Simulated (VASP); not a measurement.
# LiBi (P4/mmm) in VASP: further runs, part 2 of 2

VASP 6.6.1. The steps go on from the part before.

### 4 Single point, PBEsol

This run uses another cell than the first one, of 23.82 Å³/atom, 1.027 times its volume.

File INCAR:

```
PREC = Accurate
ENCUT = 520
EDIFF = 1E-7
ISMEAR = 0
SIGMA = 0.1
LREAL = False
LASPH = True
NELM = 80
ALGO = Fast
ISIF = 2
LWAVE = False
LCHARG = True
GGA = PS
LELF = True
LVHAR = True
NBANDS = 16
```

File KPOINTS:

```
regular mesh
0
Gamma
  6 6 4
```

File POSCAR:

```
LiBi
1.0
    3.3205900300      0.0000000000      0.0000000000
    0.0000000000      3.3205900300      0.0000000000
    0.0000000000      0.0000000000      4.3197881600
Li Bi
1 1
Direct
    0.5000000000      0.5000000000      0.5000000000
    0.0000000000      0.0000000000      0.0000000000
```

Started as:

```console
> cat potpaw_PBE.64/Li_sv/POTCAR potpaw_PBE.64/Bi_d/POTCAR > POTCAR
> mpirun -np 1 vasp_std > vasp.out
```

It took 31 s on 1 thread of Intel Xeon Platinum 8488C (Sapphire Rapids), shared host; peak memory 0.17 GiB.

It converged, with:

```yaml
Free_energy: -7.0359 eV
Band_gap_on_the_k_mesh: none (metal or under the smearing width)
```

Levels at points of the mesh, in eV from the Fermi level:
| k point | band 5 | band 6 | band 7 | band 8 | band 9 | band 10 | band 11 | band 12 | band 13 | band 14 |
| --- | --- | --- | --- | --- | --- | --- | --- | --- | --- | --- |
| (0.00, 0.00, 0.00) | -22.66 | -22.66 | -12.63 | -2.07 | 1.36 | 2.50 | 2.50 | 6.37 | 6.86 | 10.22 |
| (0.50, 0.00, 0.00) | -22.65 | -22.61 | -10.88 | -5.03 | 0.26 | 2.64 | 3.89 | 4.69 | 5.50 | 8.69 |
| (0.50, 0.50, 0.00) | -22.61 | -22.60 | -9.07 | -3.39 | -3.39 | 2.02 | 2.24 | 5.42 | 5.42 | 5.94 |
| (0.00, 0.00, 0.50) | -22.66 | -22.66 | -12.33 | -4.79 | 3.26 | 3.26 | 5.45 | 7.71 | 7.71 | 8.22 |
| (0.50, 0.00, 0.50) | -22.66 | -22.60 | -10.52 | -4.70 | -3.13 | 1.25 | 5.16 | 8.52 | 8.98 | 9.42 |
| (0.50, 0.50, 0.50) | -22.60 | -22.59 | -8.77 | -2.67 | -2.67 | -0.51 | 1.94 | 1.98 | 1.98 | 5.58 |

Caveat: the k mesh is coarse (spacing up to 0.36 Å⁻¹), so the values aren't converged; the cutoff is under 1.25 times the usual one of these potentials, so pressure, stress and relaxed cells hold a basis-set (Pulay) error; the PAW data sets were made with another functional, which shifts forces and pressure a little; spin-orbit coupling is left out, which moves the levels of the heavy elements.

### 5 Single point, PBEsol (cell and atoms relaxed tightly for response)

File INCAR:

```
SYSTEM = LiBi
ALGO = Fast ; EDIFF = 1E-6
ENCUT = 520 ; GGA = PS
ISIF = 2 ; ISMEAR = -1
LASPH = .True. ; LCHARG = .True.
LELF = .True. ; LREAL = .False.
LVHAR = .True. ; LWAVE = .False.
NBANDS = 16 ; NELM = 100
PREC = Accurate ; SIGMA = 0.15
```

File KPOINTS:

```
k-points
0
Gamma
  12 12 12
  0 0 0
```

File POSCAR:

```
LiBi
1.0
    3.3217288969      0.0000000000      0.0000000000
    0.0000000000      3.3217288969      0.0000000000
    0.0000000000      0.0000000000      4.1949976709
Li Bi
1 1
Direct
    0.5000000000      0.5000000000      0.5000000000
    0.0000000000      0.0000000000      0.0000000000
```

Potentials or basis: VASP PAW PBE potentials, release 64 (Li_sv, Bi_d).

Started as:

```console
> cat potpaw_PBE.64/Li_sv/POTCAR potpaw_PBE.64/Bi_d/POTCAR > POTCAR
> mpirun -np 1 vasp_std > vasp.out
```

OUTCAR:

```text
SYSTEM = LiBi
   EDIFF = 1E-6
   ENCUT = 520
   GGA = PS
   ISIF = 2
   ISMEAR = -1
   LASPH = .True.
   LREAL = .False.
   NELM = 100
   PREC = Accurate

 ion  position               nearest neighbor table
   1  0.500  0.500  0.500-   2 3.15   2 3.15   2 3.15   2 3.15   2 3.15   2 3.15   2 3.15   2 3.15

   2  0.000  0.000  0.000-   1 3.15   1 3.15   1 3.15   1 3.15   1 3.15   1 3.15   1 3.15   1 3.15

  LATTYP: Found a simple tetragonal cell.
 ALAT       =     3.3217288969
 C/A-ratio  =     1.2628958597

  Lattice vectors:

 A1 = (   3.3217288969,   0.0000000000,   0.0000000000)
 A2 = (   0.0000000000,   3.3217288969,   0.0000000000)
 A3 = (   0.0000000000,   0.0000000000,   4.1949976709)

Analysis of symmetry for initial positions (statically):
=====================================================================
 Subroutine PRICEL returns:
 Original cell was already a primitive cell.

 Routine SETGRP: Setting up the symmetry group for a
 simple tetragonal supercell.

 Subroutine GETGRP returns: Found 16 space group operations
 (whereof 16 operations were pure point group operations)
 out of a pool of 16 trial point group operations.

The static configuration has the point symmetry D_4h.

Analysis of symmetry for dynamics (positions and initial velocities):
=====================================================================
 Subroutine PRICEL returns:
 Original cell was already a primitive cell.

 Routine SETGRP: Setting up the symmetry group for a
 simple tetragonal supercell.

 Subroutine GETGRP returns: Found 16 space group operations
 (whereof 16 operations were pure point group operations)
 out of a pool of 16 trial point group operations.

The dynamic configuration has the point symmetry D_4h.

 Subroutine INISYM returns: Found 16 space group operations
 (whereof 16 operations are pure point group operations),
 and found     1 'primitive' translations

----------------------------------------------------------------------------------------

                                     Primitive cell

  volume of cell :      46.2871

  direct lattice vectors                    reciprocal lattice vectors
     3.321728897  0.000000000  0.000000000     0.301048048  0.000000000  0.000000000
     0.000000000  3.321728897  0.000000000     0.000000000  0.301048048  0.000000000
     0.000000000  0.000000000  4.194997671     0.000000000  0.000000000  0.238379155

  length of vectors
     3.321728897  3.321728897  4.194997671     0.301048048  0.301048048  0.238379155

  position of ions in fractional coordinates (direct lattice)
     0.500000000  0.500000000  0.500000000
     0.000000000  0.000000000  0.000000000

  ion indices of the primitive-cell ions
   primitive index   ion index
                 1           1
                 2           2

----------------------------------------------------------------------------------------

 KPOINTS: k-points

Automatic generation of k-mesh.
 Grid dimensions read from file:
 generate k-points for:   12   12   12

 Generating k-lattice:

  Cartesian coordinates                     Fractional coordinates (reciprocal lattice)
     0.025087337  0.000000000  0.000000000     0.083333333  0.000000000  0.000000000
     0.000000000  0.025087337  0.000000000     0.000000000  0.083333333  0.000000000
     0.000000000  0.000000000  0.019864930     0.000000000  0.000000000  0.083333333

  Length of vectors
     0.025087337  0.025087337  0.019864930

  Shift w.r.t. Gamma in fractional coordinates (k-lattice)
     0.000000000  0.000000000  0.000000000

 Subroutine IBZKPT returns following result:
 ===========================================

 Found    196 irreducible k-points:

 Following reciprocal coordinates:
            Coordinates               Weight
  0.000000  0.000000  0.000000      1.000000
  0.083333  0.000000  0.000000      4.000000
  0.166667  0.000000  0.000000      4.000000
  0.250000  0.000000  0.000000      4.000000
  0.333333  0.000000  0.000000      4.000000
  0.416667  0.000000  0.000000      4.000000
[... 16 lines left out ...]
  0.333333  0.333333  0.000000      4.000000
  0.416667  0.333333  0.000000      8.000000
 [... further k-points ...]
   k-points           NKPTS =    196   k-points in BZ     NKDIM =    196   number of bands    NBANDS=     16
   number of dos      NEDOS =    301   number of ions     NIONS =      2
   total plane-waves  NPLWV =  25088
   dimension x,y,z NGX =    28 NGY =   28 NGZ =   32
   dimension x,y,z NGXF=    56 NGYF=   56 NGZF=   64
   ions per type =               1   1
   NGX,Y,Z   is equivalent  to a cutoff of  14.01, 14.01, 12.68 a.u.
   NGXF,Y,Z  is equivalent  to a cutoff of  28.03, 28.03, 25.36 a.u.
 SYSTEM =  LiBi
   PREC   = accura    normal or accurate (medium, high low for compatibility)
   ISTART =      0    job   : 0-new  1-cont  2-samecut
   ICHARG =      2    charge: 1-file 2-atom 10-const
   ISPIN  =      1    spin polarized calculation?
   LNONCOLLINEAR =      F non collinear calculations
   LSORBIT =      F    spin-orbit coupling
   LASPH  =      T    aspherical Exc in radial PAW
   ENCUT  =  520.0 eV  38.22 Ry    6.18 a.u.   6.18  6.18  7.80*2*pi/ulx,y,z
   NELM   =    100;   NELMIN=  2; NELMDL= -5     # of ELM steps
   EDIFF  = 0.1E-05   stopping-criterion for ELM
   LREAL  =      F    real-space projection
   EDIFFG = 0.1E-04   stopping-criterion for IOM
   NSW    =      0    number of steps for IOM
   IBRION =     -1    ionic relax: 0-MD 1-quasi-New 2-CG
   NFREE  =      0    steps in history (QN), initial steepest desc. (CG)
   ISIF   =      2    stress and relaxation
   ISYM   =      2    0-nonsym 1-usesym 2-fastsym
   POTIM  = 0.5000    time-step for ionic-motion
   TEBEG  =    0.0;   TEEND  =   0.0 temperature during run
   PSTRESS=    0.0 pullay stress
   NELECT =      18.0000    total number of electrons
   NUPDOWN=      -1.0000    fix difference up-down
   EMIN   =  10.00;   EMAX   =-10.00  energy-range for DOS
   EFERMI =   0.00;   METHOD = LEGACY
   ISMEAR =    -1;   SIGMA  =   0.15  broadening in eV -4-tet -1-fermi 0-gaus
   EFERMI_NEDOS =   21; number of points for ismear=-14 and -15
   IALGO  =     68    algorithm
   IMIX   =      4    mixing-type and parameters
     AMIX     =   0.40;   BMIX     =  1.00
     AMIX_MAG =   1.60;   BMIX_MAG =  1.00
  volume/ion in A,a.u.               =      23.14       156.18
  Fermi-wavevector in a.u.,A,eV,Ry     =   1.194939  2.258107 19.427467  1.427879
  Thomas-Fermi vector in A             =   2.330916
   LORBIT       =      0    0 simple, 1 ext, 2 COOP (PROOUT), +10 PAW based schemes
   GGA     = PS    functional components
   LHFCALC =     F    Hartree Fock is set to
   AEXX    =    0.0000 exact exchange contribution
   IVDW    =     0    specifies the selected vdW correction
   LEPSILON=     F    determine dielectric tensor
   LRPA    =     F    only Hartree local field effects (RPA)
 non-spin polarized calculation
 RMM-DIIS sequential band-by-band and
  energy-cutoff  :      520.00
  volume of cell :       46.29
 maximum number of plane-waves:      1272
 NGX is ok and might be reduce to    28
   NGX = 13   NGY = 13   NGZ = 15

 number of electron      17.9999993 magnetization

 Free energy of the ion-electron system (eV)
  ---------------------------------------------------
  ext. energy  EPLUGINS =         0.00000000
  ---------------------------------------------------
  free energy    TOTEN  =        -7.11069674 eV

  energy without entropy =       -7.05737436  energy(sigma->0) =       -7.08403555

 E-fermi :   5.7819     XC(G=0):  -9.4915

 val. band max:        5.7785497549   @ k =   0.1667   0.0000   0.2500
 cond. band min:       5.7905303390   @ k =   0.2500   0.2500   0.0000
 fundamental gap:      0.0119805840
 Fermi energy:         5.7819068619

 k-point     1 :       0.0000    0.0000    0.0000
  band No.  band energies     occupation
      1     -40.4327      2.00000
      2     -17.0078      2.00000
      3     -16.8239      2.00000
      4     -16.7475      2.00000
      5     -16.7284      2.00000
      6     -16.7284      2.00000
[... 8 lines left out ...]
     15      16.9596      0.00000
     16      16.9596      0.00000
[... 419 lines left out ...]
 k-point    24 :       0.4167    0.3333    0.0000
  band No.  band energies     occupation
      1     -40.4285      2.00000
      2     -16.8807      2.00000
      3     -16.7973      2.00000
      4     -16.7811      2.00000
      5     -16.7223      2.00000
      6     -16.6842      2.00000
[... 8 lines left out ...]
     15      14.9457      0.00000
     16      15.2466      0.00000

 [... further k-points ...]

------------------------ aborting loop because EDIFF is reached ----------------------------------------

  FORCE on cell =-STRESS in cart. coord.  units (eV):
  Direction    XX          YY          ZZ          XY          YZ          ZX
  --------------------------------------------------------------------------------------
  -------------------------------------------------------------------------------------
  Total       -0.0291675     -0.0291675     -0.0269977      0.0000000      0.0000000      0.0000000
  in kB       -1.0096016     -1.0096016     -0.9344945      0.0000000      0.0000000      0.0000000
  external PRESSURE =      -0.9845659 kB  Pullay stress =       0.0000000 kB

 VOLUME and BASIS-vectors are now :
 -----------------------------------------------------------------------------
  energy-cutoff  :      520.00
  volume of cell :       46.29
      direct lattice vectors                 reciprocal lattice vectors
     3.321728897  0.000000000  0.000000000     0.301048048  0.000000000  0.000000000
     0.000000000  3.321728897  0.000000000     0.000000000  0.301048048  0.000000000
     0.000000000  0.000000000  4.194997671     0.000000000  0.000000000  0.238379155

 POSITION                                       TOTAL-FORCE (eV/Angst)
 -----------------------------------------------------------------------------------
      1.66086      1.66086      2.09750         0.000000      0.000000      0.000000
      0.00000      0.00000      0.00000         0.000000      0.000000      0.000000
 -----------------------------------------------------------------------------------
    total drift:                               -0.000000      0.000000     -0.000000

  FREE ENERGIE OF THE ION-ELECTRON SYSTEM (eV)
  ---------------------------------------------------
  free  energy   TOTEN  =        -7.1106967382 eV

  energy  without entropy=       -7.0573743634  energy(sigma->0) =       -7.08403555
```

Wall time 2.4 min (1 thread of Intel Xeon Platinum 8488C (Sapphire Rapids), shared host); peak memory 0.26 GiB.

Results:

- Free energy: -7.1107 eV
- Band gap on the k mesh: none (metal or under the smearing width)

Caveat: the cutoff is under 1.25 times the usual one of these potentials, so pressure, stress and relaxed cells hold a basis-set (Pulay) error; the PAW data sets were made with another functional, which shifts forces and pressure a little; spin-orbit coupling is left out, which moves the levels of the heavy elements.

### 6 Overview

```csv
task,cell,k mesh,cutoff (eV),smearing,mesh quality,gap on the mesh (eV)
single point,"P4/mmm, 23.2 Å³/atom",12 × 12 × 10,520,gaussian 0.1 eV,not flagged,none
relaxation of cell and atoms,relaxed,12 × 12 × 10,600,gaussian 0.1 eV,not flagged,none
single point,"P4/mmm, 23.82 Å³/atom",6 × 6 × 4,520,gaussian 0.1 eV,coarse,none
single point,cell and atoms relaxed tightly for response,12 × 12 × 12,520,fermi-dirac 0.15 eV,not flagged,none
```

Alike in all rows: level PBEsol; potentials or basis VASP PAW PBE potentials, release 64 (Li_sv, Bi_d); no spin polarisation.

Caveats: some runs use coarse meshes; the cutoff is under 1.25 times the usual one of these potentials, so pressure, stress and relaxed cells hold a basis-set (Pulay) error; the PAW data sets were made with another functional, which shifts forces and pressure a little; spin-orbit coupling is left out, which moves the levels of the heavy elements.

Absolute energies hang on the potentials; compare differences alone.
